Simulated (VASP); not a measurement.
# Vibrations of GaS: a test of the settings, part 2 of 3

How far do the zone-centre frequencies of GaS depend on the numerical settings? The starting structure is a measured crystal structure from the Crystallography Open Database.

VASP 6.6.1.

## Step 2: Reference modes (continued)

Level of this step: LDA; plane waves and PAW (Ga_d, S) (VASP).

OUTCAR, selected parts (step 2):

```text
ion  position               nearest neighbor table
   1  0.667  0.333  0.829-   6 2.31   6 2.31   6 2.31   3 2.41
   2  0.333  0.667  0.329-   5 2.31   5 2.31   5 2.31   4 2.41
   3  0.667  0.333  0.671-   8 2.31   8 2.31   8 2.31   1 2.41
   4  0.333  0.667  0.171-   7 2.31   7 2.31   7 2.31   2 2.41
   5  0.667  0.333  0.400-   2 2.31   2 2.31   2 2.31
   6  0.333  0.667  0.900-   1 2.31   1 2.31   1 2.31
   7  0.667  0.333  0.100-   4 2.31   4 2.31   4 2.31
   8  0.333  0.667  0.600-   3 2.31   3 2.31   3 2.31

  LATTYP: Found a hexagonal cell.
 ALAT       =     3.5345358890
 C/A-ratio  =     4.3016112807

 Subroutine GETGRP returns: Found 24 space group operations
 (whereof 12 operations were pure point group operations)

The static configuration has the point symmetry D_3d.
 The point group associated with its full space group is D_6h.

 Found     24 irreducible k-points:

   k-points           NKPTS =     24   k-points in BZ     NKDIM =     24   number of bands    NBANDS=     47

   dimension x,y,z NGX =    24 NGY =   24 NGZ =  108
   dimension x,y,z NGXF=    48 NGYF=   48 NGZF=  216

   ENCUT  =  450.0 eV  33.07 Ry    5.75 a.u.   6.11  6.11 26.30*2*pi/ulx,y,z

   NELECT =      76.0000    total number of electrons

 k-points in reciprocal lattice and weights: Automatic mesh
   0.00000000  0.00000000  0.00000000       0.006
   0.11111111  0.00000000  0.00000000       0.037
   0.22222222  0.00000000  0.00000000       0.037
   0.33333333  0.00000000  0.00000000       0.037
   0.44444444  0.00000000  0.00000000       0.037
   0.11111111  0.11111111  0.00000000       0.037
   0.22222222  0.11111111  0.00000000       0.074
   0.33333333  0.11111111  0.00000000       0.074
   0.44444444  0.11111111  0.00000000       0.037
[...]
0.33333333  0.22222222  0.50000000       0.074
   0.33333333  0.33333333  0.50000000       0.012

 average (electrostatic) potential at core
       1 -67.1148       2 -67.1327       3 -67.1184       4 -67.0961       5 -87.8687
       6 -87.8377       7 -87.8205       8 -87.8425

 E-fermi :   4.4065

 k-point     1 :       0.0000    0.0000    0.0000
  band No.  band energies     occupation
    ...
     34       2.7284      2.00000
     35       2.7284      2.00000
     36       2.8338      2.00000
     37       2.8338      2.00000
     38       4.2743      2.00000
     39       5.9808      0.00000
     40       6.6769      0.00000
     41       7.0504      0.00000
     42       7.3074      0.00000
     43       8.7945      0.00000
    ...

 k-point     2 :       0.1111    0.0000    0.0000
  band No.  band energies     occupation
    ...
     34       2.4920      2.00000
     35       2.5272      2.00000
     36       2.6564      2.00000
     37       2.9501      2.00000
     38       4.1812      2.00000
     39       6.7123      0.00000
     40       7.2025      0.00000
     41       7.5583      0.00000
     42       7.8120      0.00000
     43       8.3990      0.00000
    ...

 k-point     3 :       0.2222    0.0000    0.0000
  band No.  band energies     occupation
    ...
     34       2.0491      2.00000
     35       2.0846      2.00000
     36       2.2532      2.00000
     37       3.1197      2.00000
     38       3.7827      2.00000
     39       6.6745      0.00000
     40       7.1021      0.00000
     41       7.1994      0.00000
     42       7.2484      0.00000
     43       8.8963      0.00000
    ...

  Total        0.1331343      0.1331343      0.1307459      0.0000000      0.0000000      0.0000000
  in kB        1.2967057      1.2967057      1.2734433      0.0000000      0.0000000      0.0000000
  external PRESSURE =       1.2889516 kB  Pullay stress =       0.0000000 kB

  energy-cutoff  :      450.00
  volume of cell :      164.50
      direct lattice vectors                 reciprocal lattice vectors
     3.534535889  0.000000000  0.000000000     0.282922576  0.163345426  0.000000000
    -1.767267944  3.060997870  0.000000000     0.000000000  0.326690851  0.000000000
     0.000000000  0.000000000 15.204199452     0.000000000  0.000000000  0.065771302

 POSITION                                       TOTAL-FORCE (eV/Angst)
 -----------------------------------------------------------------------------------
      1.76727      1.02033     12.60859         0.000000      0.000000      0.002225
     -0.00000      2.04067      5.00649        -0.000000      0.000000     -0.130677
      1.76727      1.02033     10.19771         0.000000      0.000000      0.002321
     -0.00000      2.04067      2.59561        -0.000000      0.000000     -0.000600
      1.76727      1.02033      6.07225         0.000000     -0.000000      0.137498
     -0.00000      2.04067     13.68935        -0.000000      0.000000     -0.004259
      1.76727      1.02033      1.51485        -0.000000     -0.000000     -0.002023
     -0.00000      2.04067      9.11695        -0.000000      0.000000     -0.004486
 -----------------------------------------------------------------------------------
    total drift:                                0.000000     -0.000000      0.000091

  FREE ENERGIE OF THE ION-ELECTRON SYSTEM (eV)
  ---------------------------------------------------
  free  energy   TOTEN  =       -38.3659889183 eV

  energy  without entropy=      -38.3659889183  energy(sigma->0) =      -38.36598892

 Eigenvectors and eigenvalues of the dynamical matrix
 ----------------------------------------------------

   1 f  =   10.969840 THz    68.925538 2PiTHz  365.914475 cm-1    45.367592 meV
             X         Y         Z           dx          dy          dz
      1.767268  1.020333 12.608591    -0.000000    0.000000    0.363494
     -0.000000  2.040665  5.006491     0.000000    0.000000    0.363494
      1.767268  1.020333 10.197708    -0.000000    0.000000   -0.363494
     -0.000000  2.040665  2.595608     0.000000    0.000000   -0.363494
      1.767268  1.020333  6.087246    -0.000000   -0.000000   -0.343325
     -0.000000  2.040665 13.689345     0.000000   -0.000000   -0.343325
      1.767268  1.020333  1.514854    -0.000000   -0.000000    0.343325
     -0.000000  2.040665  9.116954     0.000000   -0.000000    0.343325

   2 f  =   10.942699 THz    68.755003 2PiTHz  365.009137 cm-1    45.255345 meV
             X         Y         Z           dx          dy          dz
      1.767268  1.020333 12.608591     0.000000    0.000000   -0.368785
     -0.000000  2.040665  5.006491     0.000000    0.000000    0.368785
      1.767268  1.020333 10.197708     0.000000   -0.000000    0.368785
     -0.000000  2.040665  2.595608     0.000000    0.000000   -0.368785
      1.767268  1.020333  6.087246    -0.000000   -0.000000   -0.337635
     -0.000000  2.040665 13.689345     0.000000   -0.000000    0.337635
      1.767268  1.020333  1.514854    -0.000000   -0.000000    0.337635
     -0.000000  2.040665  9.116954    -0.000000    0.000000   -0.337635

   3 f  =   10.194483 THz    64.053825 2PiTHz  340.051344 cm-1    42.160974 meV
             X         Y         Z           dx          dy          dz
      1.767268  1.020333 12.608591     0.000000    0.000000   -0.273689
     -0.000000  2.040665  5.006491    -0.000000   -0.000000    0.273689
      1.767268  1.020333 10.197708     0.000000    0.000000   -0.273689
     -0.000000  2.040665  2.595608     0.000000   -0.000000    0.273689
      1.767268  1.020333  6.087246     0.000000    0.000000   -0.418443
     -0.000000  2.040665 13.689345    -0.000000   -0.000000    0.418443
      1.767268  1.020333  1.514854    -0.000000    0.000000   -0.418443
     -0.000000  2.040665  9.116954    -0.000000   -0.000000    0.418443

   4 f  =    9.695348 THz    60.917667 2PiTHz  323.401994 cm-1    40.096719 meV
             X         Y         Z           dx          dy          dz
      1.767268  1.020333 12.608591     0.000000   -0.000000   -0.280468
     -0.000000  2.040665  5.006491    -0.000000    0.000000   -0.280468
      1.767268  1.020333 10.197708     0.000000    0.000000   -0.280468
     -0.000000  2.040665  2.595608     0.000000    0.000000   -0.280468
      1.767268  1.020333  6.087246     0.000000   -0.000000    0.413930
     -0.000000  2.040665 13.689345    -0.000000    0.000000    0.413930
      1.767268  1.020333  1.514854    -0.000000   -0.000000    0.413930
     -0.000000  2.040665  9.116954    -0.000000    0.000000    0.413930

   5 f  =    8.972452 THz    56.375580 2PiTHz  299.288793 cm-1    37.107064 meV
             X         Y         Z           dx          dy          dz
      1.767268  1.020333 12.608591    -0.278760   -0.000000   -0.000000
     -0.000000  2.040665  5.006491     0.278760    0.000000   -0.000000
      1.767268  1.020333 10.197708    -0.278760   -0.000000    0.000000
     -0.000000  2.040665  2.595608     0.278760    0.000000    0.000000
      1.767268  1.020333  6.087246    -0.415082   -0.000001    0.000000
     -0.000000  2.040665 13.689345     0.415082    0.000001    0.000000
      1.767268  1.020333  1.514854    -0.415082   -0.000001    0.000000
     -0.000000  2.040665  9.116954     0.415082    0.000001    0.000000

   6 f  =    8.972452 THz    56.375580 2PiTHz  299.288793 cm-1    37.107064 meV
             X         Y         Z           dx          dy          dz
      1.767268  1.020333 12.608591    -0.000000    0.278760   -0.000000
     -0.000000  2.040665  5.006491     0.000000   -0.278760   -0.000000
      1.767268  1.020333 10.197708    -0.000000    0.278760   -0.000000
     -0.000000  2.040665  2.595608     0.000000   -0.278760   -0.000000
      1.767268  1.020333  6.087246    -0.000001    0.415082    0.000000
     -0.000000  2.040665 13.689345     0.000001   -0.415082    0.000000
      1.767268  1.020333  1.514854    -0.000001    0.415082    0.000000
     -0.000000  2.040665  9.116954     0.000001   -0.415082    0.000000

   7 f  =    8.953441 THz    56.256128 2PiTHz  298.654641 cm-1    37.028440 meV
             X         Y         Z           dx          dy          dz
      1.767268  1.020333 12.608591    -0.281114    0.000001   -0.000000
     -0.000000  2.040665  5.006491    -0.281114    0.000001   -0.000000
      1.767268  1.020333 10.197708    -0.281114    0.000001   -0.000000
     -0.000000  2.040665  2.595608    -0.281114    0.000001   -0.000000
      1.767268  1.020333  6.087246     0.413491   -0.000001    0.000000
     -0.000000  2.040665 13.689345     0.413491   -0.000001    0.000000
      1.767268  1.020333  1.514854     0.413491   -0.000001    0.000000
     -0.000000  2.040665  9.116954     0.413491   -0.000001    0.000000

   8 f  =    8.953441 THz    56.256128 2PiTHz  298.654641 cm-1    37.028440 meV
             X         Y         Z           dx          dy          dz
      1.767268  1.020333 12.608591    -0.000001   -0.281114   -0.000000
     -0.000000  2.040665  5.006491    -0.000001   -0.281114   -0.000000
      1.767268  1.020333 10.197708    -0.000001   -0.281114   -0.000000
     -0.000000  2.040665  2.595608    -0.000001   -0.281114   -0.000000
      1.767268  1.020333  6.087246     0.000001    0.413491    0.000000
     -0.000000  2.040665 13.689345     0.000001    0.413491    0.000000
      1.767268  1.020333  1.514854     0.000001    0.413491    0.000000
     -0.000000  2.040665  9.116954     0.000001    0.413491    0.000000

   9 f  =    8.834608 THz    55.509477 2PiTHz  294.690791 cm-1    36.536985 meV
             X         Y         Z           dx          dy          dz
      1.767268  1.020333 12.608591    -0.267749   -0.000000    0.000000
     -0.000000  2.040665  5.006491    -0.267749   -0.000000    0.000000
      1.767268  1.020333 10.197708     0.267749    0.000000    0.000000
     -0.000000  2.040665  2.595608     0.267749    0.000000    0.000000
      1.767268  1.020333  6.087246     0.422268    0.000000    0.000000
     -0.000000  2.040665 13.689345     0.422268    0.000000   -0.000000
      1.767268  1.020333  1.514854    -0.422268   -0.000000   -0.000000
     -0.000000  2.040665  9.116954    -0.422268   -0.000000   -0.000000

  10 f  =    8.834608 THz    55.509477 2PiTHz  294.690791 cm-1    36.536985 meV
             X         Y         Z           dx          dy          dz
      1.767268  1.020333 12.608591     0.000000   -0.267749    0.000000
     -0.000000  2.040665  5.006491     0.000000   -0.267749    0.000000
      1.767268  1.020333 10.197708    -0.000000    0.267749    0.000000
     -0.000000  2.040665  2.595608    -0.000000    0.267749    0.000000
      1.767268  1.020333  6.087246    -0.000000    0.422268   -0.000000
     -0.000000  2.040665 13.689345    -0.000000    0.422268   -0.000000
      1.767268  1.020333  1.514854     0.000000   -0.422268   -0.000000
     -0.000000  2.040665  9.116954     0.000000   -0.422268   -0.000000

  11 f  =    8.813612 THz    55.377558 2PiTHz  293.990453 cm-1    36.450154 meV
             X         Y         Z           dx          dy          dz
      1.767268  1.020333 12.608591    -0.270586    0.000002    0.000000
     -0.000000  2.040665  5.006491     0.270586   -0.000002    0.000000
      1.767268  1.020333 10.197708     0.270586   -0.000002   -0.000000
     -0.000000  2.040665  2.595608    -0.270586    0.000002   -0.000000
    [... 144 further lines ...]
     -0.000000  2.040665 13.689345    -0.032178    0.279267   -0.000000
      1.767268  1.020333  1.514854    -0.032178    0.279267   -0.000000
     -0.000000  2.040665  9.116954    -0.032178    0.279267   -0.000000

 ELASTIC MODULI CONTR FROM IONIC RELAXATION (kBar)
 Direction    XX          YY          ZZ          XY          YZ          ZX
 --------------------------------------------------------------------------------
 XX        -375.1113   -128.2463   -271.6830     -0.0000      0.0000     -0.0000
 YY        -128.2463   -375.1113   -271.6830      0.0000     -0.0000      0.0000
 ZZ        -271.6830   -271.6830  -1033.7196     -0.0000     -0.0000     -0.0000
 XY          -0.0000      0.0000     -0.0000   -123.4325     -0.0000     -0.0000
 YZ           0.0000      0.0000     -0.0000     -0.0000   -461.3461     -0.0000
 ZX          -0.0000      0.0000     -0.0000     -0.0000     -0.0000   -461.3463
 --------------------------------------------------------------------------------

 total charge
# of ion       s       p       d       tot
------------------------------------------
    1        0.890   0.819  10.025  11.734
    2        0.890   0.819  10.025  11.734
    3        0.890   0.819  10.025  11.734
    4        0.890   0.819  10.025  11.734
    5        1.347   2.376   0.000   3.723
    6        1.347   2.376   0.000   3.723
    7        1.347   2.376   0.000   3.723
    8        1.347   2.376   0.000   3.723
--------------------------------------------------
tot          8.946  12.779  40.099  61.825

[... 3 further parts left out ...]
```

The last energy, forces, stress and levels in OUTCAR belong to the last displaced cell, not to the cell of POSCAR.

Reference: the zone-centre modes are B1g (2) 340.1, A2u 323.4, A1g 188.5, B2u 181.5, E1g 72.6, E2u 69.8, B1g (1) 42.6, E2g 24.3 cm⁻¹ (levels within 1 cm⁻¹ of another are left out).

## Step 3: Modes with a 4×4×1 mesh

Against step 2 the input has a 4×4×1 mesh (also changed: KPAR).

INCAR

```
SYSTEM = GaS
PREC = Accurate
ENCUT = 450
EDIFF = 1E-08
NELM = 100
ISMEAR = 0
SIGMA = 0.03
LREAL = .FALSE.
ALGO = Normal
GGA = CA
NBANDS = 47
LORBIT = 11
LWAVE = .FALSE.
LCHARG = .FALSE.
KPAR = 2
IBRION = 6
NFREE = 2
POTIM = 0.015
NSW = 1
ISIF = 2
```

POSCAR

```
GaS
1.0
    3.5345358890      0.0000000000      0.0000000000
   -1.7672679445      3.0609978704      0.0000000000
    0.0000000000      0.0000000000     15.2041994522
Ga S
4 4
Direct
    0.6666666667      0.3333333333      0.8292834531
    0.3333333333      0.6666666667      0.3292834531
    0.6666666667      0.3333333333      0.6707165469
    0.3333333333      0.6666666667      0.1707165469
    0.6666666667      0.3333333333      0.4003660823
    0.3333333333      0.6666666667      0.9003660823
    0.6666666667      0.3333333333      0.0996339177
    0.3333333333      0.6666666667      0.5996339177
```

KPOINTS

```
Automatic mesh
0
Gamma
4 4 1
0 0 0
```

PAW data sets: Ga_d and S (LDA family, release 64).

Run with:

```bash
mpirun -np 8 vasp_std
```

The log of the run:

```text
[banner, memory and clock lines left out]
running    8 mpi-ranks, on    1 nodes
[...]
[... a notice as in an earlier step ...]

 LDA part: xc-table for (Slater(with rela. corr.)+CA(PZ))
 , standard interpolation
|                                                                             |
|           W    W    AA    RRRRR   N    N  II  N    N   GGGG   !!!           |
|           W    W   A  A   R    R  NN   N  II  NN   N  G    G  !!!           |
|           W    W  A    A  R    R  N N  N  II  N N  N  G       !!!           |
|           W WW W  AAAAAA  RRRRR   N  N N  II  N  N N  G  GGG   !            |
|           WW  WW  A    A  R   R   N   NN  II  N   NN  G    G                |
|           W    W  A    A  R    R  N    N  II  N    N   GGGG   !!!           |
|                                                                             |
|     The number of bands has been changed from the values supplied in        |
|     The orbitals not found in the WAVECAR file will be initialized with     |
[...]
DAV:   1     0.755303385140E+03    0.75530E+03   -0.31843E+04   408   0.217E+03
DAV:   2     0.926189934837E+02   -0.66268E+03   -0.63574E+03   408   0.624E+02
DAV:   3    -0.296180869463E+02   -0.12224E+03   -0.11810E+03   464   0.179E+02
DAV:   4    -0.389766191998E+02   -0.93585E+01   -0.92911E+01   496   0.520E+01
[...]
DAV:  16    -0.381200730137E+02    0.21358E-06   -0.52656E-07   488   0.383E-03    0.344E-03
DAV:  17    -0.381200730186E+02   -0.49113E-08   -0.22190E-07   432   0.198E-03    0.251E-03
DAV:  18    -0.381200730104E+02    0.82418E-08   -0.23624E-08   328   0.945E-04
   1 F= -.38120073E+02 E0= -.38120073E+02  d E =-.331058E-11
[... from here on, the cycles between the ionic steps are left out ...]
   2 F= -.38119247E+02 E0= -.38119247E+02  d E =-.219006E-11
   3 F= -.38119247E+02 E0= -.38119247E+02  d E =-.219462E-11
   4 F= -.38118469E+02 E0= -.38118469E+02  d E =-.150874E-20
   5 F= -.38118171E+02 E0= -.38118171E+02  d E =-.139180E-12
   6 F= -.38119245E+02 E0= -.38119245E+02  d E =-.275475E-11
   7 F= -.38119245E+02 E0= -.38119245E+02  d E =-.275813E-11
   8 F= -.38118723E+02 E0= -.38118723E+02  d E =-.618583E-12
   9 F= -.38119351E+02 E0= -.38119351E+02  d E =-.191784E-21
 Finite differences progress:
  Degree of freedom:   4/  4
  Displacement:        2/  2
  Total:               8/  8
```

It took 44 s on 8 MPI ranks of Intel Xeon Platinum 8259CL at 2.50GHz (Skylake/Cascade Lake), shared host; peak memory 1.6 GiB; 5.7 min of CPU time.

(Part 2 of 3 ends here.)

[Lines on the potential files, build, host, timing and source positions are cut from VASP's logs without a mark.]

[Logs are printed without paths, hosts, clocks, repeated set-up lines and the standing remarks that a program may print on its own settings, such as how far it seeks lower states.]

[Hosts, paths, dates, database ids (printed as entryN), source tags and the programs' standing remarks are cut or masked in the printed files.]
